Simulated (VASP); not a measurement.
# ZrCu5 (F-43m) in VASP: notebook, part 2 of 2

VASP 6.6.1. The steps go on from the part before.

### 4 Single point, r2SCAN

This run uses another cell than the first one, of 12.73 Å³/atom.

POSCAR reads:

```
ZrCu5
1.0
    0.0000000000      3.3679046400      3.3679046400
    3.3679046400      0.0000000000      3.3679046400
    3.3679046400      3.3679046400      0.0000000000
Zr Cu
1 5
Direct
    0.0000000000      0.0000000000      0.0000000000
    0.2500000000      0.2500000000      0.2500000000
    0.6241518625      0.6241518625      0.6241518625
    0.1275444125      0.6241518625      0.6241518625
    0.6241518625      0.6241518625      0.1275444125
    0.6241518625      0.1275444125      0.6241518625
```

INCAR.step1 reads:

```
PREC     = Accurate       # precision mode
ENCUT    = 520            # plane-wave cutoff, eV
ISMEAR   = -1             # smearing method
SIGMA    = 0.1            # smearing width, eV
LREAL    = False          # projectors in reciprocal space
LASPH    = True           # aspherical terms in the spheres
NELM     = 60             # most SCF steps
NBANDS   = 42             # bands
GGA      = PE             # functional
ALGO     = Normal         # electronic algorithm
EDIFF    = 1E-4           # SCF threshold, eV
LWAVE    = True           # write WAVECAR
LCHARG   = False          # write CHGCAR
```

INCAR.step2 reads:

```
PREC     = Accurate       # precision mode
ENCUT    = 520            # plane-wave cutoff, eV
EDIFF    = 1E-6           # SCF threshold, eV
ISMEAR   = -1             # smearing method
SIGMA    = 0.1            # smearing width, eV
LREAL    = False          # projectors in reciprocal space
LASPH    = True           # aspherical terms in the spheres
NELM     = 60             # most SCF steps
ALGO     = Normal         # electronic algorithm
ISIF     = 2              # what is computed and relaxed
LWAVE    = False          # write WAVECAR
LCHARG   = False          # write CHGCAR
METAGGA  = R2SCAN         # meta-GGA
LMIXTAU  = True         
NBANDS   = 42             # bands
ISTART   = 1
```

KPOINTS reads:

```
Automatic mesh
0
Gamma
  9 9 9
```

Launch:

```console
$ cat potpaw_PBE.64/Zr_sv/POTCAR potpaw_PBE.64/Cu/POTCAR > POTCAR
$ cp INCAR.step1 INCAR
$ mpirun -np 1 vasp_std > vasp.out
$ cp INCAR.step2 INCAR
$ mpirun -np 1 vasp_std > vasp.out
```

Wall time 3.8 min (1 thread of Intel Xeon 6975P-C (Granite Rapids), shared host); peak memory 0.27 GiB.

Results (log left out):

```yaml
Free_energy: -77.6488 eV
Pressure: 7.2 GPa
Largest_force: 0.004 eV/Å
Band_gap_on_the_k_mesh: zero (an odd number of electrons rules out a gap without spin polarisation)
```

Forces in eV/Å, atoms in the order of the input:
```
Zr   0.000  0.000  0.000
Cu   0.000  0.000  0.000
Cu   0.003  0.003  0.003
Cu   0.003 -0.003 -0.003
Cu  -0.003 -0.003  0.003
Cu  -0.003  0.003 -0.003
```

Levels at points of the mesh, in eV from the Fermi level:
```
           k point  band 32  band 33  band 34  band 35  band 36  band 37
(0.00, 0.00, 0.00)    -1.22    -1.22    -0.30     0.25     0.25     3.95
```

Caveat: the cell stands under pressure; the PAW data sets were made with another functional, which shifts forces and pressure a little.

### 5 Single point, r2SCAN

This run uses another cell than the first one, of 13.00 Å³/atom.

Changes to POSCAR since step 4:

```diff
@@ -2,5 +2,5 @@
 1.0
-    0.0000000000      3.3679046400      3.3679046400
-    3.3679046400      0.0000000000      3.3679046400
-    3.3679046400      3.3679046400      0.0000000000
+    0.0000000000      3.3911323000      3.3911323000
+    3.3911323000      0.0000000000      3.3911323000
+    3.3911323000      3.3911323000      0.0000000000
 Zr Cu
```

Changes to INCAR.step1 since step 4:

```diff
@@ -6,3 +6,3 @@
 LASPH    = True           # aspherical terms in the spheres
-NELM     = 60             # most SCF steps
+NELM     = 80             # most SCF steps
 NBANDS   = 42             # bands
```

Changes to INCAR.step2 since step 4:

```diff
@@ -7,3 +7,3 @@
 LASPH    = True           # aspherical terms in the spheres
-NELM     = 60             # most SCF steps
+NELM     = 80             # most SCF steps
 ALGO     = Normal         # electronic algorithm
@@ -11,5 +11,7 @@
 LWAVE    = False          # write WAVECAR
-LCHARG   = False          # write CHGCAR
+LCHARG   = True           # write CHGCAR
 METAGGA  = R2SCAN         # meta-GGA
 LMIXTAU  = True         
+LELF     = True           # ELF
+LVHAR    = True         
 NBANDS   = 42             # bands
```

KPOINTS reads:

```
regular mesh
0
Gamma
  9 9 9
```

Launch:

```console
$ cat potpaw_PBE.64/Zr_sv/POTCAR potpaw_PBE.64/Cu/POTCAR > POTCAR
$ cp INCAR.step1 INCAR
$ mpirun -np 1 vasp_std > vasp.out
$ cp INCAR.step2 INCAR
$ mpirun -np 1 vasp_std > vasp.out
```

Wall time 3.4 min (1 thread of Intel Xeon 6975P-C (Granite Rapids), shared host); peak memory 0.27 GiB.

Results (log left out):

- Free energy: -77.7025 eV
- Pressure: 3.5 GPa
- Largest force: 0.005 eV/Å
- Band gap on the k mesh: zero (an odd number of electrons rules out a gap without spin polarisation)

Forces on the atoms (eV/Å):
```
Zr   0.000  0.000  0.000
Cu   0.000  0.000  0.000
Cu   0.003  0.003  0.003
Cu   0.003 -0.003 -0.003
Cu  -0.003 -0.003  0.003
Cu  -0.003  0.003 -0.003
```

Levels at points of the mesh, in eV from the Fermi level:
| k point | band 31 | band 32 | band 33 | band 34 | band 35 | band 36 | band 37 | band 38 |
| --- | --- | --- | --- | --- | --- | --- | --- | --- |
| (0.00, 0.00, 0.00) | -1.19 | -1.19 | -1.19 | -0.27 | 0.25 | 0.25 | 3.86 | 3.86 |

Caveat: the cell stands under pressure; the PAW data sets were made with another functional, which shifts forces and pressure a little.

### 6 Single point, r2SCAN

Changes to POSCAR since step 5:

```diff
@@ -2,5 +2,5 @@
 1.0
-    0.0000000000      3.3911323000      3.3911323000
-    3.3911323000      0.0000000000      3.3911323000
-    3.3911323000      3.3911323000      0.0000000000
+    0.0000000000      3.4140460500      3.4140460500
+    3.4140460500      0.0000000000      3.4140460500
+    3.4140460500      3.4140460500      0.0000000000
 Zr Cu
```

INCAR.step1 reads:

```
SYSTEM = ZrCu5
PREC = Accurate
ENCUT = 520
ISMEAR = -1
SIGMA = 0.1
LREAL = .FALSE.
LASPH = .TRUE.
NELM = 100
NBANDS = 42
GGA = PE
ALGO = Normal
EDIFF = 1E-4
LWAVE = .TRUE.
LCHARG = .FALSE.
```

INCAR.step2 reads:

```
SYSTEM = ZrCu5
PREC = Accurate
ENCUT = 520
EDIFF = 1E-7
ISMEAR = -1
SIGMA = 0.1
LREAL = .FALSE.
LASPH = .TRUE.
NELM = 100
ALGO = Normal
ISIF = 2
LWAVE = .FALSE.
LCHARG = .FALSE.
METAGGA = R2SCAN
LMIXTAU = .TRUE.
NBANDS = 42
ISTART = 1
```

KPOINTS reads:

```
regular mesh
0
G
  9 9 9
  0 0 0
```

Potentials or basis: VASP PAW PBE potentials, release 64 (Zr_sv, Cu).

Launch:

```console
$ cat potpaw_PBE.64/Zr_sv/POTCAR potpaw_PBE.64/Cu/POTCAR > POTCAR
$ cp INCAR.step1 INCAR
$ mpirun -np 1 vasp_std > vasp.out
$ cp INCAR.step2 INCAR
$ mpirun -np 1 vasp_std > vasp.out
```

Wall time 3.9 min (1 thread of Intel Xeon 6975P-C (Granite Rapids), shared host); peak memory 0.27 GiB.

It converged, with:

* Free energy: -77.7216 eV
* Pressure: 0.2 GPa
* Largest force: 0.004 eV/Å
* Band gap on the k mesh: zero (an odd number of electrons rules out a gap without spin polarisation)

Forces in eV/Å, atoms in the order of the input:
```
Zr   0.000  0.000  0.000
Cu   0.000  0.000  0.000
Cu   0.002  0.002  0.002
Cu   0.002 -0.002 -0.002
Cu  -0.002 -0.002  0.002
Cu  -0.002  0.002 -0.002
```

Levels at points of the mesh, in eV from the Fermi level:
| k point | band 32 | band 33 | band 34 | band 35 | band 36 | band 37 |
| --- | --- | --- | --- | --- | --- | --- |
| (0.00, 0.00, 0.00) | -1.15 | -1.15 | -0.24 | 0.25 | 0.25 | 3.77 |

Caveat: the PAW data sets were made with another functional, which shifts forces and pressure a little.

### 7 Overview

```csv
cell,k mesh,gap on the mesh (eV),pressure (GPa)
"a = 4.828 Å, angles 60.0°, 6 atoms",8 × 8 × 8,none,0.2
"a = 4.730 Å, angles 60.0°, 6 atoms",9 × 9 × 9,none,11.3
"a = 4.763 Å, angles 60.0°, 6 atoms",9 × 9 × 9,none,7.2
"a = 4.796 Å, angles 60.0°, 6 atoms",9 × 9 × 9,none,3.5
"a = 4.828 Å, angles 60.0°, 6 atoms",9 × 9 × 9,none,0.2
```

Alike in all rows: task single point; level r2SCAN; potentials or basis VASP PAW PBE potentials, release 64 (Zr_sv, Cu); no spin polarisation; cutoff (eV) 520; smearing fermi-dirac 0.1 eV.

Caveats: the PAW data sets were made with another functional, which shifts forces and pressure a little; the cell stands under pressure (at least some runs).

Total energies depend on the potentials used, so only differences within one code and one set of settings carry meaning.
